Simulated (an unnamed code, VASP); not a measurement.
## MgSe in two plane-wave programs

Aim: how closely do two programs agree when they are given the same cell, functional and k mesh? The cell comes out of the VASP series on this material, whose earlier steps may have relaxed, scaled or displaced it; both programs get it as it stands.

Method: plane waves, with VASP 6.6.1 beside it; relaxation of cell and atoms at r2SCAN, in the unnamed code.

### 1. The structure

The structure is cubic, space group Fm-3m (No. 225). The conventional cell has a = 5.464 Å, b = 5.464 Å, c = 5.464 Å, α = 90.00°, β = 90.00°, γ = 90.00°. Se has 6 Mg at 2.73 Å nearest. Mg has 6 Se at 2.73 Å nearest. Farther neighbours and most contacts between anions are not listed.

Structure file:

```cif
data_structure
_symmetry_space_group_name_H-M 'Fm-3m'
_symmetry_Int_Tables_number 225
_cell_length_a 5.4637
_cell_length_b 5.4637
_cell_length_c 5.4637
_cell_angle_alpha 90.000
_cell_angle_beta 90.000
_cell_angle_gamma 90.000
_cell_volume 163.10
loop_
_atom_site_label
_atom_site_type_symbol
_atom_site_symmetry_multiplicity
_atom_site_Wyckoff_symbol
_atom_site_fract_x
_atom_site_fract_y
_atom_site_fract_z
_atom_site_occupancy
Se1 Se 4 b 0.50000 0.00000 0.00000 1
Mg1 Mg 4 a 0.00000 0.00000 0.00000 1
```

### 2. The unnamed code: relaxation of cell and atoms, r2SCAN

The unnamed code runs on its default PAW (the set named soft_2) files.

The relaxed volume is the usual yardstick between codes: its relative difference is about their pressure difference at one cell divided by the bulk modulus.

The input, input.yaml:

```yaml
crystal:
  lattice:
    - [0.0, 2.7318508979, 2.7318508979]
    - [2.7318508979, 0.0, 2.7318508979]
    - [2.7318508979, 2.7318508979, 0.0]
  atoms:
    - { symbol: Se, position: [0.5, 0.5, 0.5] }
    - { symbol: Mg, position: [0.0, 0.0, 0.0] }
hamiltonian:
  xc: r2scan
  pseudopotentials: { kind: paw }
kpoints:
  mp_grid: { grid: [8, 8, 8] }
scf:
  occupations: { method: gaussian, width: 0.03 }
relax:
  f_tol: 0.01
  max_steps: 60
  cell: { stress_tol: 0.05 }
output:
  forces: true
  stress: true
```

The run is started by

```
$ dft run input.yaml --threads 4 --pin off --max-ram 9216MiB --backend cpu --events-out ev --progress --plain --runs-dir out
```

Numbers of over 12 decimals in the logs are rounded to 6 here.

Output:

```text
Engine: dft, aarch64-unknown-linux-gnu
Pseudopotentials: kind: paw
Pseudopotential: Se, paw, valence charge 16, recommended cutoff 500 eV (meta_gga), Se.paw
Pseudopotential: Mg, paw, valence charge 10, recommended cutoff 500 eV (meta_gga), Mg.paw
Functional definition: r2SCAN
  parameter k0 = 0.174
  parameter k1 = 0.065
  parameter a1 = 4.9479
  exchange = r2scan_x(k0 = k0, k1 = k1, a1 = a1)
  correlation = r2scan_c
Crystal: 2 atoms, lattice volume = 40.776 Å³
Basis set: ecut = 500 eV, 1037 PW (Γ), exchange–correlation on 120×120×120 points (64 copies of the dense FFT grid, shifted against one another)
Bands: 17, of which v1, the nominal top of the filled ones, is band 13 counted from 1 (12 counted from 0)
Symmetry: 48 space group operations
Space group: Fm-3m (ITA 225), of the structure as read, at distance tolerance 3.4e-5 Å
k-points: 29 of 512
Non-local potential: Se, projectors of the file, l = 0: 2, l = 1: 2, l = 2: 3, l = 3: 1
Non-local potential: Mg, projectors of the file, l = 0: 3, l = 1: 2, l = 2: 1
PAW form: soft (Blöchl's): semilocal exchange-correlation on the pseudo side does not see the compensation charge
PAW frozen core: Se, regenerated for the run's functional (the file was generated under x = pbe(κ = 0.804, μ = 0.219515), c = pbe(β = 0.066725))
PAW frozen core: Mg, regenerated for the run's functional (the file was generated under x = pbe(κ = 0.804, μ = 0.219515), c = pbe(β = 0.066725))
PAW one-centre angular grid: Se, 590 points (default); XC on 160 Gauss nodes
PAW one-centre angular grid: Mg, 302 points (default); XC on 224 Gauss nodes
Initial density: superposition of atomic densities (neutral atoms: chi_scale 0, normalization atom), corrected by the library's trained network
Initial wavefunctions: pseudopotential atomic-orbital guess
Functional: x = r2scan, c = r2scan; τ floored in thin density (d = 2e-4 eV/Å³)
SCF iter   1: F=—  HF=-7407.415761 eV  |F-HF|=—  |Δ(HF+E_count)|=         —  Δρ=6.56e-3  dr2=1.24e-2  dr2_τ=7.40e-3  ethr=1.77e-3  ⟨swp⟩=6.1  Hψ=2422  notcnv=0
preconditioner: auto → none  [insulator: Δε(μ)=2.471 eV  Ē_g=12.115 eV  σ=0.030 eV  W_gap=1.00  n_scr=14 (ndim 8)  ℏωp=16.4 eV  f_vac=0.000  D(μ)=0.00/eV (n_scr^D=0)  ε∞_Penn≈2.8]
SCF iter   2: F=—  HF=-7407.455196 eV  |F-HF|=—  |Δ(HF+E_count)|=   3.94e-2  Δρ=2.39e-3  dr2=1.69e-3  dr2_τ=8.26e-5  ethr=4.77e-5  ⟨swp⟩=2.3  Hψ=1227  notcnv=0
SCF iter   3: F=—  HF=-7407.455575 eV  |F-HF|=—  |Δ(HF+E_count)|=   3.79e-4  Δρ=6.13e-4  dr2=1.04e-4  dr2_τ=4.26e-6  ethr=6.52e-6  ⟨swp⟩=3.0  Hψ=986  notcnv=0
SCF iter   4: F=—  HF=-7407.455608 eV  |F-HF|=—  |Δ(HF+E_count)|=   3.32e-5  Δρ=1.32e-4  dr2=4.42e-6  dr2_τ=1.25e-7  ethr=3.99e-7  ⟨swp⟩=2.0  Hψ=589  notcnv=0
SCF iter   5: F=—  HF=-7407.455609 eV  |F-HF|=—  |Δ(HF+E_count)|=   6.62e-7  Δρ=2.32e-5  dr2=3.77e-7  dr2_τ=1.77e-8  ethr=1.70e-8  ⟨swp⟩=2.0  Hψ=591  notcnv=0
SCF iter   6: F=-7407.455609 eV  HF=-7407.455609 eV  |F-HF|=1.01e-8  |Δ(HF+E_count)|=   8.91e-8  Δρ=5.73e-6  dr2=9.92e-9  dr2_τ=5.46e-10  ethr=3.85e-10  ⟨swp⟩=4.0  Hψ=1616  notcnv=0
SCF 1 converged in 6 iterations: F = -7407.455609 eV  dr2 = 9.92e-9
  greatest PAW one-centre occupation: 1.000 electrons in one spin orbital (limit 2), on the Mg atom at site 1 (counted from 0), in its partial waves of l = 0
relax step   1: F+E_penalty+E_count = -7407.45560884 eV  Δ(F+E_penalty+E_count) = +0.000e0 eV  max|allowed force component| = 1.374e-29 eV/Å  Δτ_max = 0.0000 Å  P = +0.311 GPa  Ω = 40.776 Å³  (6 SCF iters, dr2 threshold 1.00e-7 eV, accepted)
[...]
relax step   2: F+E_penalty+E_count = -7407.45575242 eV  Δ(F+E_penalty+E_count) = -1.436e-4 eV  max|allowed force component| = 7.149e-30 eV/Å  Δτ_max = 0.0000 Å  P = -0.090 GPa  Ω = 41.021 Å³  energy of the carried Pulay correction = -2.361e-5 eV  (4 SCF iters, dr2 threshold 2.00e-7 eV, accepted)
[...]
relax step   3: F+E_penalty+E_count = -7407.45577359 eV  Δ(F+E_penalty+E_count) = -2.117e-5 eV  max|allowed force component| = 1.775e-29 eV/Å  Δτ_max = 0.0000 Å  P = -0.001 GPa  Ω = 40.966 Å³  energy of the carried Pulay correction = -1.828e-5 eV  (4 SCF iters, dr2 threshold 2.04e-8 eV, accepted)
[...]
relax step   4: F+E_penalty+E_count = -7407.45578882 eV  Δ(F+E_penalty+E_count) = -1.523e-5 eV  max|allowed force component| = 3.182e-29 eV/Å  Δτ_max = 0.0000 Å  P = -0.001 GPa  Ω = 40.966 Å³  stress off target by 8.18e-4 GPa  SCF on the basis re-selected at this cell (its energy is not comparable with the rows above)  (4 SCF iters)
basis re-selected at this cell: Δ(F+E_penalty+E_count) = -1.523e-5 eV, ΔP = -0.000 GPa vs the last step (what re-selecting the basis moved, of the pressure what is left beyond the Pulay correction that the steps carried, after the strain that the cell walked since its last selection, with what the two solves' SCF thresholds leave and, on support functions, any second-order correction that the steps lacked; it is no m [...]
SCF converged after 4 iterations
Free energy (F): -7407.455789 eV
Harris-Foulkes:  -7407.455789 eV  (|F-HF|=3.64e-12)
Internal energy: -7407.455789 eV  (E = F + TS)
E sigma→0 (E₀):  -7407.455789 eV
Fermi energy:    8.601050 eV
--- Per-component energies (eV) ---
  E_band       = -731.329153
  E_kinetic    = 196.877280
  E_local      = -3842.587271  (includes V_loc(G=0)·N_el)
  E_nonlocal   = -500.839297
  E_hartree    = 1695.617642
  E_xc         = -127.224765
  E_vxc        = -147.340858  (∫ρ·V_xc dr)
  E_paw        = -2221.178313  (= ΣΔE_a)
  E_vpaw       = 163.636355  (= ΣTr[D̂ρ^β])
  E_aug_tail   = -0.000209  (compensation charges beyond the density's cutoff)
  E_vtau       = 7.689538  (kinetic-family band-sum trace: ∫τ·v_τ [+ j·A + Jᵃ·Aᵃ] dr)
  E_ewald      = -2606.329877
  E_core_change = -1.790978  (= ΣΔE_core)
  E_smearing   = -0.000000  (= −TS)
  E_closure    = -0.000000  (closes the sum)
  Σ components = -7407.455789   (vs F -7407.455789, Δ=0.00e0)
--- Forces (eV/Å), atoms counted from 1 ---
  atom   1  Se     0.00000000    -0.00000000    -0.00000000
  atom   2  Mg    -0.00000000     0.00000000     0.00000000
  max |Σ_I F_I| component: 5.42e-29 eV/Å
--- Stress (GPa, compression-positive) ---
       -0.000818      -0.000000      -0.000000
        0.000000      -0.000818      -0.000000
        0.000000      -0.000000      -0.000818
  P = ⅓ Tr σ = -0.0008 GPa (-0.008 kbar)
--- Relaxed structure (3 steps of the walk, 3 accepted, 1 SCFs on fresh bases) ---
  F+E_penalty+E_count = -7407.45578882 eV   max|allowed force component| = 3.182e-29 eV/Å   (the final SCF, on the basis selected at the relaxed cell)
  cell:  # Å, volume = 40.9658 Å³
    - [0, 2.736091, 2.736091]
    - [2.736091, 0, 2.736091]
    - [2.736091, 2.736091, 0]
  atoms:
    - { symbol: Se, position: [0.500000, 0.500000, 0.500000] }
    - { symbol: Mg, position: [0, 0, 0] }
```

Elapsed: 5.3 s, on 4 threads of Arm Neoverse N1, shared host; peak memory 0.43 GiB.

### 3. VASP: relaxation of cell and atoms, r2SCAN

The same cell, functional, mesh and smearing now go to VASP, with its own data sets and cutoff.

Lines of VASP's logs that name or quote its potential files are left out.

The input, INCAR:

```
SYSTEM = MgSe
PREC = Accurate
ENCUT = 450
EDIFF = 1E-06
NELM = 100
ISMEAR = 0
SIGMA = 0.03
LREAL = .FALSE.
ALGO = Normal
METAGGA = R2SCAN
LASPH = .TRUE.
NBANDS = 10
LORBIT = 11
LWAVE = .FALSE.
LCHARG = .FALSE.
KPAR = 4
IBRION = 2
NSW = 50
ISIF = 3
EDIFFG = -0.006
```

The input, POSCAR:

```
MgSe
1.0
    0.0000000000      2.7318508979      2.7318508979
    2.7318508979      0.0000000000      2.7318508979
    2.7318508979      2.7318508979      0.0000000000
Se Mg
1 1
Direct
    0.5000000000      0.5000000000      0.5000000000
    0.0000000000      0.0000000000      0.0000000000
```

The input, KPOINTS:

```
Automatic mesh
0
Gamma
8 8 8
0 0 0
```

PAW data sets: Se and Mg (PBE family, release 64).

The run is started by

```
$ mpirun -np 4 vasp_std
```

Output:

```text
[banner, memory and clock lines left out]
running    4 mpi-ranks, on    1 nodes
 distrk:  each k-point on    1 cores,    4 groups
 distr:  one band on    1 cores,    1 groups

 POSCAR found type information on POSCAR SeMg
 POSCAR found :  2 types and       2 ions
|                                                                             |
|               ----> ADVICE to this user running VASP <----                  |
|                                                                             |
|     You enforced a specific xc type in the INCAR file but a different       |
|     [... a line on the potential file left out ...]
|     I HOPE YOU KNOW WHAT YOU ARE DOING!                                     |
|                                                                             |

 LDA part: xc-table for (None), standard interpolation
 POSCAR, INCAR and KPOINTS ok, starting setup
 FFT: planning ... GRIDC
 FFT: planning ... GRID_SOFT
 FFT: planning ... GRID
 WAVECAR not read
 entering main loop
       N       E                     dE             d eps       ncg     rms          rms(c)
DAV:   1     0.803622636590E+01    0.80362E+01   -0.33061E+03   604   0.587E+02
DAV:   2    -0.213876286139E+02   -0.29424E+02   -0.28171E+02   744   0.964E+01
DAV:   3    -0.227191446813E+02   -0.13315E+01   -0.13280E+01   674   0.236E+01
DAV:   4    -0.227267160481E+02   -0.75714E-02   -0.75708E-02   702   0.210E+00
DAV:   5    -0.227267621740E+02   -0.46126E-04   -0.46126E-04   654   0.159E-01    0.340E+00
DAV:   6    -0.213910016862E+02    0.13358E+01   -0.86918E-01   594   0.514E+00    0.247E+00
DAV:   7    -0.213768777662E+02    0.14124E-01   -0.21899E-01   654   0.242E+00    0.102E+00
DAV:   8    -0.213793187412E+02   -0.24410E-02   -0.75506E-03   648   0.650E-01    0.153E-01
DAV:   9    -0.213792590550E+02    0.59686E-04   -0.16321E-03   638   0.205E-01    0.112E-01
DAV:  10    -0.213792486736E+02    0.10381E-04   -0.97279E-05   676   0.589E-02    0.176E-02
DAV:  11    -0.213792481540E+02    0.51965E-06   -0.65006E-06   652   0.172E-02
   1 F= -.21379248E+02 E0= -.21379248E+02  d E =-.213792E+02
 curvature:   0.00 expect dE= 0.000E+00 dE for cont linesearch  0.000E+00
 trial: gam= 0.00000 g(F)=  0.410E-60 g(S)=  0.286E-06 ort = 0.000E+00 (trialstep = 0.100E+01)
 search vector abs. value=  0.286E-06
 reached required accuracy - stopping structural energy minimisation
```

From OUTCAR (step 3):

```text
ion  position               nearest neighbor table
   1  0.500  0.500  0.500-   2 2.73   2 2.73   2 2.73   2 2.73   2 2.73   2 2.73
   2  0.000  0.000  0.000-   1 2.73   1 2.73   1 2.73   1 2.73   1 2.73   1 2.73

  LATTYP: Found a face centered cubic cell.
 ALAT       =     5.4637017958

 Subroutine GETGRP returns: Found 48 space group operations
 (whereof 48 operations were pure point group operations)

The static configuration has the point symmetry O_h .

 Found     29 irreducible k-points:

   k-points           NKPTS =     29   k-points in BZ     NKDIM =     29   number of bands    NBANDS=     10

   dimension x,y,z NGX =    28 NGY =   28 NGZ =   28
   dimension x,y,z NGXF=    56 NGYF=   56 NGZF=   56

   ENCUT  =  450.0 eV  33.07 Ry    5.75 a.u.   6.68  6.68  6.68*2*pi/ulx,y,z

   NELECT =       8.0000    total number of electrons

 k-points in reciprocal lattice and weights: Automatic mesh
   0.00000000  0.00000000  0.00000000       0.002
   0.12500000  0.00000000  0.00000000       0.016
   0.25000000  0.00000000  0.00000000       0.016
   0.37500000  0.00000000  0.00000000       0.016
   0.50000000  0.00000000  0.00000000       0.008
   0.12500000  0.12500000  0.00000000       0.012
   0.25000000  0.12500000  0.00000000       0.047
   0.37500000  0.12500000  0.00000000       0.047
   0.50000000  0.12500000  0.00000000       0.047
[...]
-0.37500000  0.50000000  0.12500000       0.023
  -0.25000000  0.50000000  0.25000000       0.012

 average (electrostatic) potential at core
       1 -58.0868       2 -41.5561

 E-fermi :   3.0410

 k-point     1 :       0.0000    0.0000    0.0000
  band No.  band energies     occupation
      1     -10.4375      2.00000
      2       2.9102      2.00000
      3       2.9102      2.00000
      4       2.9102      2.00000
      5       6.3558      0.00000
      6      10.9386      0.00000
      7      10.9386      0.00000
      8      10.9386      0.00000
      9      13.4677      0.00000
    ...

 k-point     2 :       0.1250    0.0000    0.0000
  band No.  band energies     occupation
      1     -10.3015      2.00000
      2       1.7677      2.00000
      3       2.8069      2.00000
      4       2.8069      2.00000
      5       7.2495      0.00000
      6      10.6615      0.00000
      7      11.1735      0.00000
      8      11.1735      0.00000
      9      12.5432      0.00000
    ...

 k-point     3 :       0.2500    0.0000    0.0000
  band No.  band energies     occupation
      1      -9.9375      2.00000
      2      -0.0438      2.00000
      3       2.5820      2.00000
      4       2.5820      2.00000
      5       7.7687      0.00000
      6      10.6068      0.00000
      7      10.6068      0.00000
      8      11.4454      0.00000
      9      13.1944      0.00000
    ...

  Total        0.0019866      0.0019866      0.0019866      0.0000000      0.0000000     -0.0000000
  in kB        0.0780599      0.0780599      0.0780599      0.0000000      0.0000000     -0.0000000
  external PRESSURE =       0.0780599 kB  Pullay stress =       0.0000000 kB

  energy-cutoff  :      450.00
  volume of cell :       40.78
      direct lattice vectors                 reciprocal lattice vectors
     0.000000000  2.731850898  2.731850898    -0.183026094  0.183026094  0.183026094
     2.731850898  0.000000000  2.731850898     0.183026094 -0.183026094  0.183026094
     2.731850898  2.731850898  0.000000000     0.183026094  0.183026094 -0.183026094

 POSITION                                       TOTAL-FORCE (eV/Angst)
 -----------------------------------------------------------------------------------
      2.73185      2.73185      2.73185         0.000000      0.000000      0.000000
      0.00000      0.00000      0.00000        -0.000000     -0.000000     -0.000000
 -----------------------------------------------------------------------------------
    total drift:                                0.000000      0.000000      0.000000

  FREE ENERGIE OF THE ION-ELECTRON SYSTEM (eV)
  ---------------------------------------------------
  free  energy   TOTEN  =       -21.3792481540 eV

  energy  without entropy=      -21.3792481540  energy(sigma->0) =      -21.37924815

 reached required accuracy - stopping structural energy minimisation

 total charge
# of ion       s       p       d       tot
------------------------------------------
    1        1.426   2.571   0.011   4.008
    2        0.127   0.115   0.031   0.273
--------------------------------------------------
tot          1.553   2.686   0.042   4.281

[... 3 further parts left out ...]
```

The run keeps the 48 symmetry operations of its start, so it cannot find a distortion of lower symmetry.

### 4. Differences

Known differences besides the PAW data sets themselves: VASP keeps PBE cores, the unnamed code makes them for the functional; both relaxations stop at a tolerance, which leaves soft axes loose, and VASP keeps its plane-wave basis; the data sets hold 26 valence electrons in the unnamed code (default PAW (the set named soft_2) files) and 8 in VASP; the cutoff is 500 eV in the unnamed code and 450 eV in VASP; the unnamed code adds a Pulay correction to the stress that steers its cell, VASP none. Total energies have different zeros and are not compared.

The two programs side by side:

| quantity | unnamed code | VASP | difference |
| --- | --- | --- | --- |
| volume (Å³) | 40.97 | 40.78 | +0.47 % |
| edge a after relaxation, in the typed setting (Å) | 3.869 | 3.863 | +0.16 % |

The walks stopped with 0.00 GPa left in the unnamed code and 0.01 GPa in VASP; each walk ends within a tolerance, so the volume difference is uncertain by about these residues over the bulk modulus, most in soft cells.

### 5. Results

| Quantity | Value |
| --- | --- |
| difference in volume (relaxation of cell and atoms, r2SCAN) | 0.47 % |

**Reading.** The difference in volume is 0.47 % (relaxation of cell and atoms, r2SCAN), within the 1.2 % picked in this series as the mark of a large difference, as far as the stopping tolerances let one tell. Differences of this kind measure data sets and numerical settings, not the functional's error against experiment.

[Lines on the potential files, build, host, timing and source positions are cut from VASP's logs without a mark.]

[Logs are printed without paths, hosts, clocks, repeated set-up lines and the standing remarks that a program may print on its own settings, such as how far it seeks lower states.]

[Hosts, paths, dates, database ids (printed as entryN), source tags and the programs' standing remarks are cut or masked in the printed files.]
